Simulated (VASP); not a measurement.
# Te2Mo (P6_3/mmc) in VASP: settings compared

The runs below take Te2Mo through single point, equation of state, with PBEsol, RPBE, PBE, PBE+D3(BJ).

Program: VASP 6.6.1. These are calculated values, not measurements. Logs are shortened: lines on timing, memory, paths and dates and some standing lists are left out, and cuts for length are marked.

## (1) The cell of the first run

Symmetry: P6_3/mmc, No. 194, hexagonal system. The conventional cell has a = 3.518 Å, b = 3.518 Å, c = 13.974 Å, α = 90.00°, β = 90.00°, γ = 120.00°. Te (site symmetry 3m) has 3 Mo at 2.72 Å and 7 Te at 3.52 to 3.61 Å within 3.7 Å. Mo (site symmetry -6m2) has 6 Te at 2.72 Å and 6 Mo at 3.52 Å within 3.6 Å.

## (2) Single point, PBEsol

POSCAR

```
Te2Mo
1.0
    3.5182000000      0.0000000000      0.0000000000
   -1.7591000000      3.0468505756      0.0000000000
    0.0000000000      0.0000000000     13.9736000000
Te Mo
4 2
Direct
    0.6666666667      0.3333333333      0.3790000000
    0.3333333333      0.6666666667      0.8790000000
    0.6666666667      0.3333333333      0.1210000000
    0.3333333333      0.6666666667      0.6210000000
    0.6666666667      0.3333333333      0.7500000000
    0.3333333333      0.6666666667      0.2500000000
```

INCAR.step1

```
SYSTEM = Te2Mo
PREC     = Accurate       ! precision mode
ENCUT    = 520            ! plane-wave cutoff, eV
EDIFF    = 1E-7           ! SCF threshold, eV
ISMEAR   = -1             ! smearing method
SIGMA    = 0.05           ! smearing width, eV
LREAL    = .FALSE.        ! projectors in reciprocal space
LASPH    = .TRUE.         ! aspherical terms in the spheres
NELM     = 100            ! most SCF steps
ALGO     = Normal         ! electronic algorithm
ISIF     = 2              ! what is computed and relaxed
LWAVE    = .FALSE.        ! write WAVECAR
LCHARG   = .TRUE.         ! write CHGCAR
LMAXMIX  = 4              ! l up to which the mixer works
GGA      = PS             ! functional
NBANDS   = 35             ! bands
```

KPOINTS.step1

```
regular mesh
0
G
  9 9 2
  0 0 0
```

INCAR.step2

```
SYSTEM = Te2Mo
PREC     = Accurate       ! precision mode
ENCUT    = 520            ! plane-wave cutoff, eV
EDIFF    = 1E-7           ! SCF threshold, eV
ISMEAR   = -5             ! smearing method
SIGMA    = 0.05           ! smearing width, eV
LREAL    = .FALSE.        ! projectors in reciprocal space
LASPH    = .TRUE.         ! aspherical terms in the spheres
NELM     = 100            ! most SCF steps
ALGO     = Normal         ! electronic algorithm
ISIF     = 2              ! what is computed and relaxed
LWAVE    = .FALSE.        ! write WAVECAR
LCHARG   = .FALSE.        ! write CHGCAR
LMAXMIX  = 4              ! l up to which the mixer works
GGA      = PS             ! functional
LORBIT   = 10             ! projections on sites
NEDOS    = 1001           ! points of the DOS
ICHARG   = 11             ! starting density
```

KPOINTS.step2

```
regular mesh
0
G
  14 14 3
  0 0 0
```

Potentials or basis: VASP PAW PBE potentials, release 64 (Te, Mo_sv).

Launch:

```bash
$ cat potpaw_PBE.64/Te/POTCAR potpaw_PBE.64/Mo_sv/POTCAR > POTCAR
$ cp INCAR.step1 INCAR
$ cp KPOINTS.step1 KPOINTS
$ mpirun -np 1 vasp_std > vasp.out
$ cp INCAR.step2 INCAR
$ cp KPOINTS.step2 KPOINTS
$ mpirun -np 1 vasp_std > vasp.out
```

OUTCAR:

```text
SYSTEM = Te2Mo
   PREC = Accurate
   ENCUT = 520
   EDIFF = 1E-7
   ISMEAR = -5
   LREAL = .FALSE.
   LASPH = .TRUE.
   NELM = 100
   ISIF = 2
   GGA = PS
   LORBIT = 10
   ICHARG = 11

 ion  position               nearest neighbor table
   1  0.667  0.333  0.379-   6 2.72   6 2.72   6 2.72   3 3.61
   2  0.333  0.667  0.879-   5 2.72   5 2.72   5 2.72   4 3.61
   3  0.667  0.333  0.121-   6 2.72   6 2.72   6 2.72   1 3.61
   4  0.333  0.667  0.621-   5 2.72   5 2.72   5 2.72   2 3.61
   5  0.667  0.333  0.750-   2 2.72   4 2.72   2 2.72   4 2.72   2 2.72   4 2.72
   6  0.333  0.667  0.250-   1 2.72   3 2.72   1 2.72   3 2.72   1 2.72   3 2.72

  LATTYP: Found a hexagonal cell.
 ALAT       =     3.5182000000
 C/A-ratio  =     3.9718037633

  Lattice vectors:

 A1 = (   3.5182000000,   0.0000000000,   0.0000000000)
 A2 = (  -1.7591000000,   3.0468505756,   0.0000000000)
 A3 = (   0.0000000000,   0.0000000000,  13.9736000000)

Analysis of symmetry for initial positions (statically):
=====================================================================
 Subroutine PRICEL returns:
 Original cell was already a primitive cell.

 Routine SETGRP: Setting up the symmetry group for a
 hexagonal supercell.

 Subroutine GETGRP returns: Found 24 space group operations
 (whereof 12 operations were pure point group operations)
 out of a pool of 24 trial point group operations.

The static configuration has the point symmetry D_3d.
 The point group associated with its full space group is D_6h.

Analysis of symmetry for dynamics (positions and initial velocities):
=====================================================================
 Subroutine PRICEL returns:
 Original cell was already a primitive cell.

 Routine SETGRP: Setting up the symmetry group for a
 hexagonal supercell.

 Subroutine GETGRP returns: Found 24 space group operations
 (whereof 12 operations were pure point group operations)
 out of a pool of 24 trial point group operations.

The dynamic configuration has the point symmetry D_3d.
 The point group associated with its full space group is D_6h.

 Subroutine INISYM returns: Found 24 space group operations
 (whereof 12 operations are pure point group operations),
 and found     1 'primitive' translations

----------------------------------------------------------------------------------------

                                     Primitive cell
[... 114 lines left out ...]
   EMIN   =  10.00;   EMAX   =-10.00  energy-range for DOS
   EFERMI =   0.00;   METHOD = LEGACY
   ISMEAR =    -5;   SIGMA  =   0.05  broadening in eV -4-tet -1-fermi 0-gaus
   EFERMI_NEDOS =   21; number of points for ismear=-14 and -15
   IALGO  =     38    algorithm
   IMIX   =      4    mixing-type and parameters
     AMIX     =   0.40;   BMIX     =  1.00
     AMIX_MAG =   1.60;   BMIX_MAG =  1.00
  volume/ion in A,a.u.               =      24.96       168.47
  Fermi-wavevector in a.u.,A,eV,Ry     =   1.150578  2.174277 18.011787  1.323829
  Thomas-Fermi vector in A             =   2.287241
   LORBIT       =     10    0 simple, 1 ext, 2 COOP (PROOUT), +10 PAW based schemes
   GGA     = PS    functional components
   LHFCALC =     F    Hartree Fock is set to
   AEXX    =    0.0000 exact exchange contribution
   IVDW    =     0    specifies the selected vdW correction
   LEPSILON=     F    determine dielectric tensor
   LRPA    =     F    only Hartree local field effects (RPA)
 non-spin polarized calculation
 Fermi weights with tetrahedron method with Bloechl corrections
  energy-cutoff  :      520.00
  volume of cell :      149.79
 maximum number of plane-waves:      4095
 NGX is ok and might be reduce to    28

 number of electron      51.9999997 magnetization

 Free energy of the ion-electron system (eV)
  ---------------------------------------------------
  ext. energy  EPLUGINS =         0.00000000
  ---------------------------------------------------
  free energy    TOTEN  =       -39.38913299 eV

  energy without entropy =      -39.38913299  energy(sigma->0) =      -39.38913299

 E-fermi :   8.0517     XC(G=0): -10.5811

 val. band max:        8.0174935181   @ k =   0.0000   0.0000   0.0000
 cond. band min:       8.7327157588   @ k =   0.2143   0.2143   0.0000
 fundamental gap:      0.7152222407
 Fermi energy:         8.0517066420

 k-point     1 :       0.0000    0.0000    0.0000
  band No.  band energies     occupation
      1     -52.7205      2.00000
      2     -52.7205      2.00000
      3     -26.9161      2.00000
      4     -26.9161      2.00000
      5     -26.7865      2.00000
      6     -26.7865      2.00000
[... 805 lines left out ...]
     30      10.2130      0.00000
     31      10.2195      0.00000

 [... further k-points ...]

------------------------ aborting loop because EDIFF is reached ----------------------------------------

  FORCE on cell =-STRESS in cart. coord.  units (eV):
  Direction    XX          YY          ZZ          XY          YZ          ZX
  --------------------------------------------------------------------------------------
  -------------------------------------------------------------------------------------
  Total       -1.1471766     -1.1471766     -0.4709719      0.0000000      0.0000000      0.0000000
  in kB      -12.2704606    -12.2704606     -5.0376224      0.0000000      0.0000000      0.0000000
  external PRESSURE =      -9.8595145 kB  Pullay stress =       0.0000000 kB

 VOLUME and BASIS-vectors are now :
 -----------------------------------------------------------------------------
  energy-cutoff  :      520.00
  volume of cell :      149.79
      direct lattice vectors                 reciprocal lattice vectors
     3.518200000  0.000000000  0.000000000     0.284236257  0.164103880  0.000000000
    -1.759100000  3.046850576  0.000000000     0.000000000  0.328207759  0.000000000
     0.000000000  0.000000000 13.973600000     0.000000000  0.000000000  0.071563520

 POSITION                                       TOTAL-FORCE (eV/Angst)
 -----------------------------------------------------------------------------------
      1.75910      1.01562      5.29599        -0.000000      0.000000     -0.060586
     -0.00000      2.03123     12.28279        -0.000000     -0.000000     -0.060586
      1.75910      1.01562      1.69081        -0.000000     -0.000000      0.060586
     -0.00000      2.03123      8.67761        -0.000000     -0.000000      0.060586
      1.75910      1.01562     10.48020        -0.000000      0.000000      0.000000
     -0.00000      2.03123      3.49340         0.000000     -0.000000      0.000000
 -----------------------------------------------------------------------------------
    total drift:                               -0.000000      0.000000     -0.000000

  FREE ENERGIE OF THE ION-ELECTRON SYSTEM (eV)
  ---------------------------------------------------
  free  energy   TOTEN  =       -39.3891329869 eV

  energy  without entropy=      -39.3891329869  energy(sigma->0) =      -39.38913299

 total charge

# of ion       s       p       d       tot
------------------------------------------
    1        1.386   1.969   0.065   3.420
    2        1.386   1.969   0.065   3.420
    3        1.386   1.969   0.065   3.420
    4        1.386   1.969   0.065   3.420
    5        2.258   6.146   3.993  12.396
    6        2.258   6.146   3.993  12.396
--------------------------------------------------
tot         10.059  20.169   8.244  38.472
```

It took 3.4 min on 1 thread of AMD EPYC 9R45 (Zen 5), shared host; peak memory 0.34 GiB.

What came out:

- Valence electrons inside the program's atomic spheres: Te 3.42; Mo 12.40

Caveat: the PAW data sets were made with another functional, which shifts forces and pressure a little; spin-orbit coupling is left out, which moves the levels of the heavy elements; this functional lacks dispersion, which binds the layers, so the pressure and a relaxed spacing across them are unreliable.

## (3) Single point, RPBE

POSCAR is that of step 2.

INCAR.step1

```
SYSTEM = Te2Mo
  PREC = Accurate
  ENCUT = 520
  EDIFF = 1E-6
  ISMEAR = -1
  SIGMA = 0.05
  LREAL = .False.
  LASPH = .True.
  NELM = 80
  ALGO = Normal
  ISIF = 2
  LWAVE = .False.
  LCHARG = .True.
  LMAXMIX = 4
  GGA = RP
  NBANDS = 35
```

KPOINTS.step1

```
Automatic mesh
0
Gamma
  9 9 2
  0 0 0
```

INCAR.step2

```
SYSTEM = Te2Mo
  PREC = Accurate
  ENCUT = 520
  EDIFF = 1E-6
  ISMEAR = -5
  SIGMA = 0.05
  LREAL = .False.
  LASPH = .True.
  NELM = 80
  ALGO = Normal
  ISIF = 2
  LWAVE = .False.
  LCHARG = .False.
  LMAXMIX = 4
  GGA = RP
  LORBIT = 10
  NBANDS = 35
  NEDOS = 2001
  ICHARG = 11
```

KPOINTS.step2

```
Automatic mesh
0
Gamma
  14 14 3
  0 0 0
```

Potentials or basis: VASP PAW PBE potentials, release 64 (Te, Mo_sv).

Launch:

```bash
$ cat potpaw_PBE.64/Te/POTCAR potpaw_PBE.64/Mo_sv/POTCAR > POTCAR
$ cp INCAR.step1 INCAR
$ cp KPOINTS.step1 KPOINTS
$ mpirun -np 1 vasp_std > vasp.out
$ cp INCAR.step2 INCAR
$ cp KPOINTS.step2 KPOINTS
$ mpirun -np 1 vasp_std > vasp.out
```

It took 3.1 min on 1 thread of AMD EPYC 9R45 (Zen 5), shared host; peak memory 0.36 GiB.

It converged, with:

| Item | Value |
| --- | --- |
| Valence electrons inside the program's atomic spheres | Te 3.43; Mo 12.39 |

Levels at points of the mesh, in eV from the valence-band top:
| k point | band 24 | band 25 | band 26 | band 27 | band 28 | band 29 |
| --- | --- | --- | --- | --- | --- | --- |
| (0.00, 0.00, 0.00) | -1.02 | -0.33 | 0.00 | 2.91 | 2.91 | 3.04 |
| (0.50, 0.00, 0.00) | -0.96 | -0.60 | -0.32 | 1.27 | 1.33 | 1.47 |

Caveat: the PAW data sets were made with another functional, which shifts forces and pressure a little; spin-orbit coupling is left out, which moves the levels of the heavy elements; this functional lacks dispersion, which binds the layers, so the pressure and a relaxed spacing across them are unreliable.

## (4) Equation of state, PBE

POSCAR.step1

```
Te2Mo
1.0
    3.4093191276      0.0000000000      0.0000000000
   -1.7046595638      2.9525569741      0.0000000000
    0.0000000000      0.0000000000     13.5411465411
Te Mo
4 2
Direct
    0.6666666667      0.3333333333      0.3790000000
    0.3333333333      0.6666666667      0.8790000000
    0.6666666667      0.3333333333      0.1210000000
    0.3333333333      0.6666666667      0.6210000000
    0.6666666667      0.3333333333      0.7500000000
    0.3333333333      0.6666666667      0.2500000000
```

POSCAR.step2

```
Te2Mo
1.0
    3.4463798477      0.0000000000      0.0000000000
   -1.7231899238      2.9846524992      0.0000000000
    0.0000000000      0.0000000000     13.6883444487
Te Mo
4 2
Direct
    0.6666666667      0.3333333333      0.3790000000
    0.3333333333      0.6666666667      0.8790000000
    0.6666666667      0.3333333333      0.1210000000
    0.3333333333      0.6666666667      0.6210000000
    0.6666666667      0.3333333333      0.7500000000
    0.3333333333      0.6666666667      0.2500000000
```

POSCAR.step3

```
Te2Mo
1.0
    3.4826601964      0.0000000000      0.0000000000
   -1.7413300982      3.0160722029      0.0000000000
    0.0000000000      0.0000000000     13.8324428744
Te Mo
4 2
Direct
    0.6666666667      0.3333333333      0.3790000000
    0.3333333333      0.6666666667      0.8790000000
    0.6666666667      0.3333333333      0.1210000000
    0.3333333333      0.6666666667      0.6210000000
    0.6666666667      0.3333333333      0.7500000000
    0.3333333333      0.6666666667      0.2500000000
```

POSCAR.step4

```
Te2Mo
1.0
    3.5182000000      0.0000000000      0.0000000000
   -1.7591000000      3.0468505756      0.0000000000
    0.0000000000      0.0000000000     13.9736000000
Te Mo
4 2
Direct
    0.6666666667      0.3333333333      0.3790000000
    0.3333333333      0.6666666667      0.8790000000
    0.6666666667      0.3333333333      0.1210000000
    0.3333333333      0.6666666667      0.6210000000
    0.6666666667      0.3333333333      0.7500000000
    0.3333333333      0.6666666667      0.2500000000
```

POSCAR.step5

```
Te2Mo
1.0
    3.5530359289      0.0000000000      0.0000000000
   -1.7765179645      3.0770193750      0.0000000000
    0.0000000000      0.0000000000     14.1119614736
Te Mo
4 2
Direct
    0.6666666667      0.3333333333      0.3790000000
    0.3333333333      0.6666666667      0.8790000000
    0.6666666667      0.3333333333      0.1210000000
    0.3333333333      0.6666666667      0.6210000000
    0.6666666667      0.3333333333      0.7500000000
    0.3333333333      0.6666666667      0.2500000000
```

POSCAR.step6

```
Te2Mo
1.0
    3.5872018318      0.0000000000      0.0000000000
   -1.7936009159      3.1066079149      0.0000000000
    0.0000000000      0.0000000000     14.2476617354
Te Mo
4 2
Direct
    0.6666666667      0.3333333333      0.3790000000
    0.3333333333      0.6666666667      0.8790000000
    0.6666666667      0.3333333333      0.1210000000
    0.3333333333      0.6666666667      0.6210000000
    0.6666666667      0.3333333333      0.7500000000
    0.3333333333      0.6666666667      0.2500000000
```

POSCAR.step7

```
Te2Mo
1.0
    3.6207290259      0.0000000000      0.0000000000
   -1.8103645129      3.1356433166      0.0000000000
    0.0000000000      0.0000000000     14.3808251709
Te Mo
4 2
Direct
    0.6666666667      0.3333333333      0.3790000000
    0.3333333333      0.6666666667      0.8790000000
    0.6666666667      0.3333333333      0.1210000000
    0.3333333333      0.6666666667      0.6210000000
    0.6666666667      0.3333333333      0.7500000000
    0.3333333333      0.6666666667      0.2500000000
```

INCAR

```
SYSTEM = Te2Mo
ALGO = Normal
EDIFF = 1E-7
EFERMI = MIDGAP
ENCUT = 550
GGA = PE
GGA_COMPAT = .False.
ISIF = 2
ISMEAR = 0
LASPH = .True.
LCHARG = .False.
LREAL = .False.
LWAVE = .False.
NELM = 120
NSW = 0
PREC = Accurate
SIGMA = 0.03
```

KPOINTS

```
k-points
0
Gamma
  7 7 2
```

Potentials or basis: VASP PAW PBE potentials, release 64 (Te_GW, Mo_sv_GW).

Launch:

```bash
$ cat potpaw_PBE.64/Te_GW/POTCAR potpaw_PBE.64/Mo_sv_GW/POTCAR > POTCAR
$ cp POSCAR.step1 POSCAR
$ mpirun -np 1 vasp_std > vasp.out
$ cp POSCAR.step2 POSCAR
$ mpirun -np 1 vasp_std > vasp.out
$ cp POSCAR.step3 POSCAR
$ mpirun -np 1 vasp_std > vasp.out
$ cp POSCAR.step4 POSCAR
$ mpirun -np 1 vasp_std > vasp.out
$ cp POSCAR.step5 POSCAR
$ mpirun -np 1 vasp_std > vasp.out
$ cp POSCAR.step6 POSCAR
$ mpirun -np 1 vasp_std > vasp.out
$ cp POSCAR.step7 POSCAR
$ mpirun -np 1 vasp_std > vasp.out
```

Wall time 7.6 min (1 thread of Intel Xeon 6975P-C (Granite Rapids), shared host); peak memory 0.34 GiB.

The run converged. Its results:

```yaml
Equilibrium_volume: 25.67 Å³/atom
Bulk_modulus_at_fixed_shape_and_positions: 93 GPa
Pressure_derivative_of_the_bulk_modulus: 4.6
```

Energy against volume, from the lowest point:
| volume (Å³/atom) | energy (meV/atom) |
| --- | --- |
| 22.718 | 123.79 |
| 23.467 | 64.89 |
| 24.216 | 26.59 |
| 24.965 | 5.85 |
| 25.714 | 0.00 |
| 26.463 | 6.79 |
| 27.212 | 24.29 |

Caveat: the cell was scaled at fixed shape and fractional positions, which overstates the stiffness of a crystal with free parameters, most of all of layers and chains; spin-orbit coupling is left out, which moves the levels of the heavy elements; this functional lacks dispersion, which binds the layers, so the pressure and a relaxed spacing across them are unreliable.

## (5) Equation of state, PBE+D3(BJ)

POSCAR.step1 is that of step 4.

POSCAR.step2 is that of step 4.

POSCAR.step3 is that of step 4.

POSCAR.step4 is that of step 4.

POSCAR.step5 is that of step 4.

POSCAR.step6 is that of step 4.

POSCAR.step7 is that of step 4.

Changes to INCAR since step 4:

```diff
@@ -4,3 +4,3 @@
 EFERMI = MIDGAP
-ENCUT = 550
+ENCUT = 640
 GGA = PE
@@ -9,2 +9,4 @@
 ISMEAR = 0
+IVDW = 12
+KPAR = 2
 LASPH = .True.
```

KPOINTS

```
Automatic mesh
0
Gamma
  11 11 3
  0 0 0
```

Potentials or basis: VASP PAW PBE potentials, release 64 (Te, Mo_sv).

Launch:

```bash
$ cat potpaw_PBE.64/Te/POTCAR potpaw_PBE.64/Mo_sv/POTCAR > POTCAR
$ cp POSCAR.step1 POSCAR
$ mpirun -np 2 vasp_std > vasp.out
$ cp POSCAR.step2 POSCAR
$ mpirun -np 2 vasp_std > vasp.out
$ cp POSCAR.step3 POSCAR
$ mpirun -np 2 vasp_std > vasp.out
$ cp POSCAR.step4 POSCAR
$ mpirun -np 2 vasp_std > vasp.out
$ cp POSCAR.step5 POSCAR
$ mpirun -np 2 vasp_std > vasp.out
$ cp POSCAR.step6 POSCAR
$ mpirun -np 2 vasp_std > vasp.out
$ cp POSCAR.step7 POSCAR
$ mpirun -np 2 vasp_std > vasp.out
```

Run time: 19 min. Hardware: 2 MPI ranks of Intel Xeon Platinum 8259CL at 2.50GHz (Skylake/Cascade Lake), shared host; peak memory 0.42 GiB.

Results (log left out):

```
Equilibrium volume                        : 24.84 Å³/atom
Bulk modulus at fixed shape and positions : 102 GPa
Pressure derivative of the bulk modulus   : 4.6
```

Energy against volume, from the lowest point:
| volume (Å³/atom) | energy (meV/atom) |
| --- | --- |
| 22.718 | 67.61 |
| 23.467 | 26.54 |
| 24.216 | 5.00 |
| 24.965 | 0.00 |
| 25.714 | 8.98 |
| 26.463 | 29.78 |
| 27.212 | 60.56 |

Caveat: the cell was scaled at fixed shape and fractional positions, which overstates the stiffness of a crystal with free parameters, most of all of layers and chains; spin-orbit coupling is left out, which moves the levels of the heavy elements.

## (6) The runs side by side

| task | level | potentials or basis | k mesh | cutoff (eV) | smearing | dipole correction | k mesh for the DOS | occupations for the DOS | tolerance level | purpose | V0 of scaled cells (Å³/atom) | B0 (GPa) |
| --- | --- | --- | --- | --- | --- | --- | --- | --- | --- | --- | --- | --- |
| single point | PBEsol | VASP PAW PBE potentials, release 64 (Te, Mo_sv) | 9 × 9 × 2 | 520 | fermi-dirac 0.05 eV | no | 14 × 14 × 3 | tetrahedron | - | - | - | - |
| single point | RPBE | VASP PAW PBE potentials, release 64 (Te, Mo_sv) | 9 × 9 × 2 | 520 | fermi-dirac 0.05 eV | no | 14 × 14 × 3 | tetrahedron | - | - | - | - |
| equation of state | PBE | VASP PAW PBE potentials, release 64 (Te_GW, Mo_sv_GW) | 7 × 7 × 2 | 550 | gaussian 0.03 eV | - | - | - | standard | choice of potentials | 25.67 | 93 |
| equation of state | PBE+D3(BJ) | VASP PAW PBE potentials, release 64 (Te, Mo_sv) | 11 × 11 × 3 | 640 | gaussian 0.03 eV | - | - | - | tight | equation of state | 24.84 | 102 |

Alike in all rows: no spin polarisation; cell as given.

Caveats: spin-orbit coupling is left out, which moves the levels of the heavy elements; this functional lacks dispersion, which binds the layers, so the pressure and a relaxed spacing across them are unreliable (at least some runs); the PAW data sets were made with another functional, which shifts forces and pressure a little (at least some runs); the cell was scaled at fixed shape and fractional positions, which overstates the stiffness of a crystal with free parameters, most of all of layers and chains (at least some runs).

Absolute energies hang on the potentials; compare differences alone.
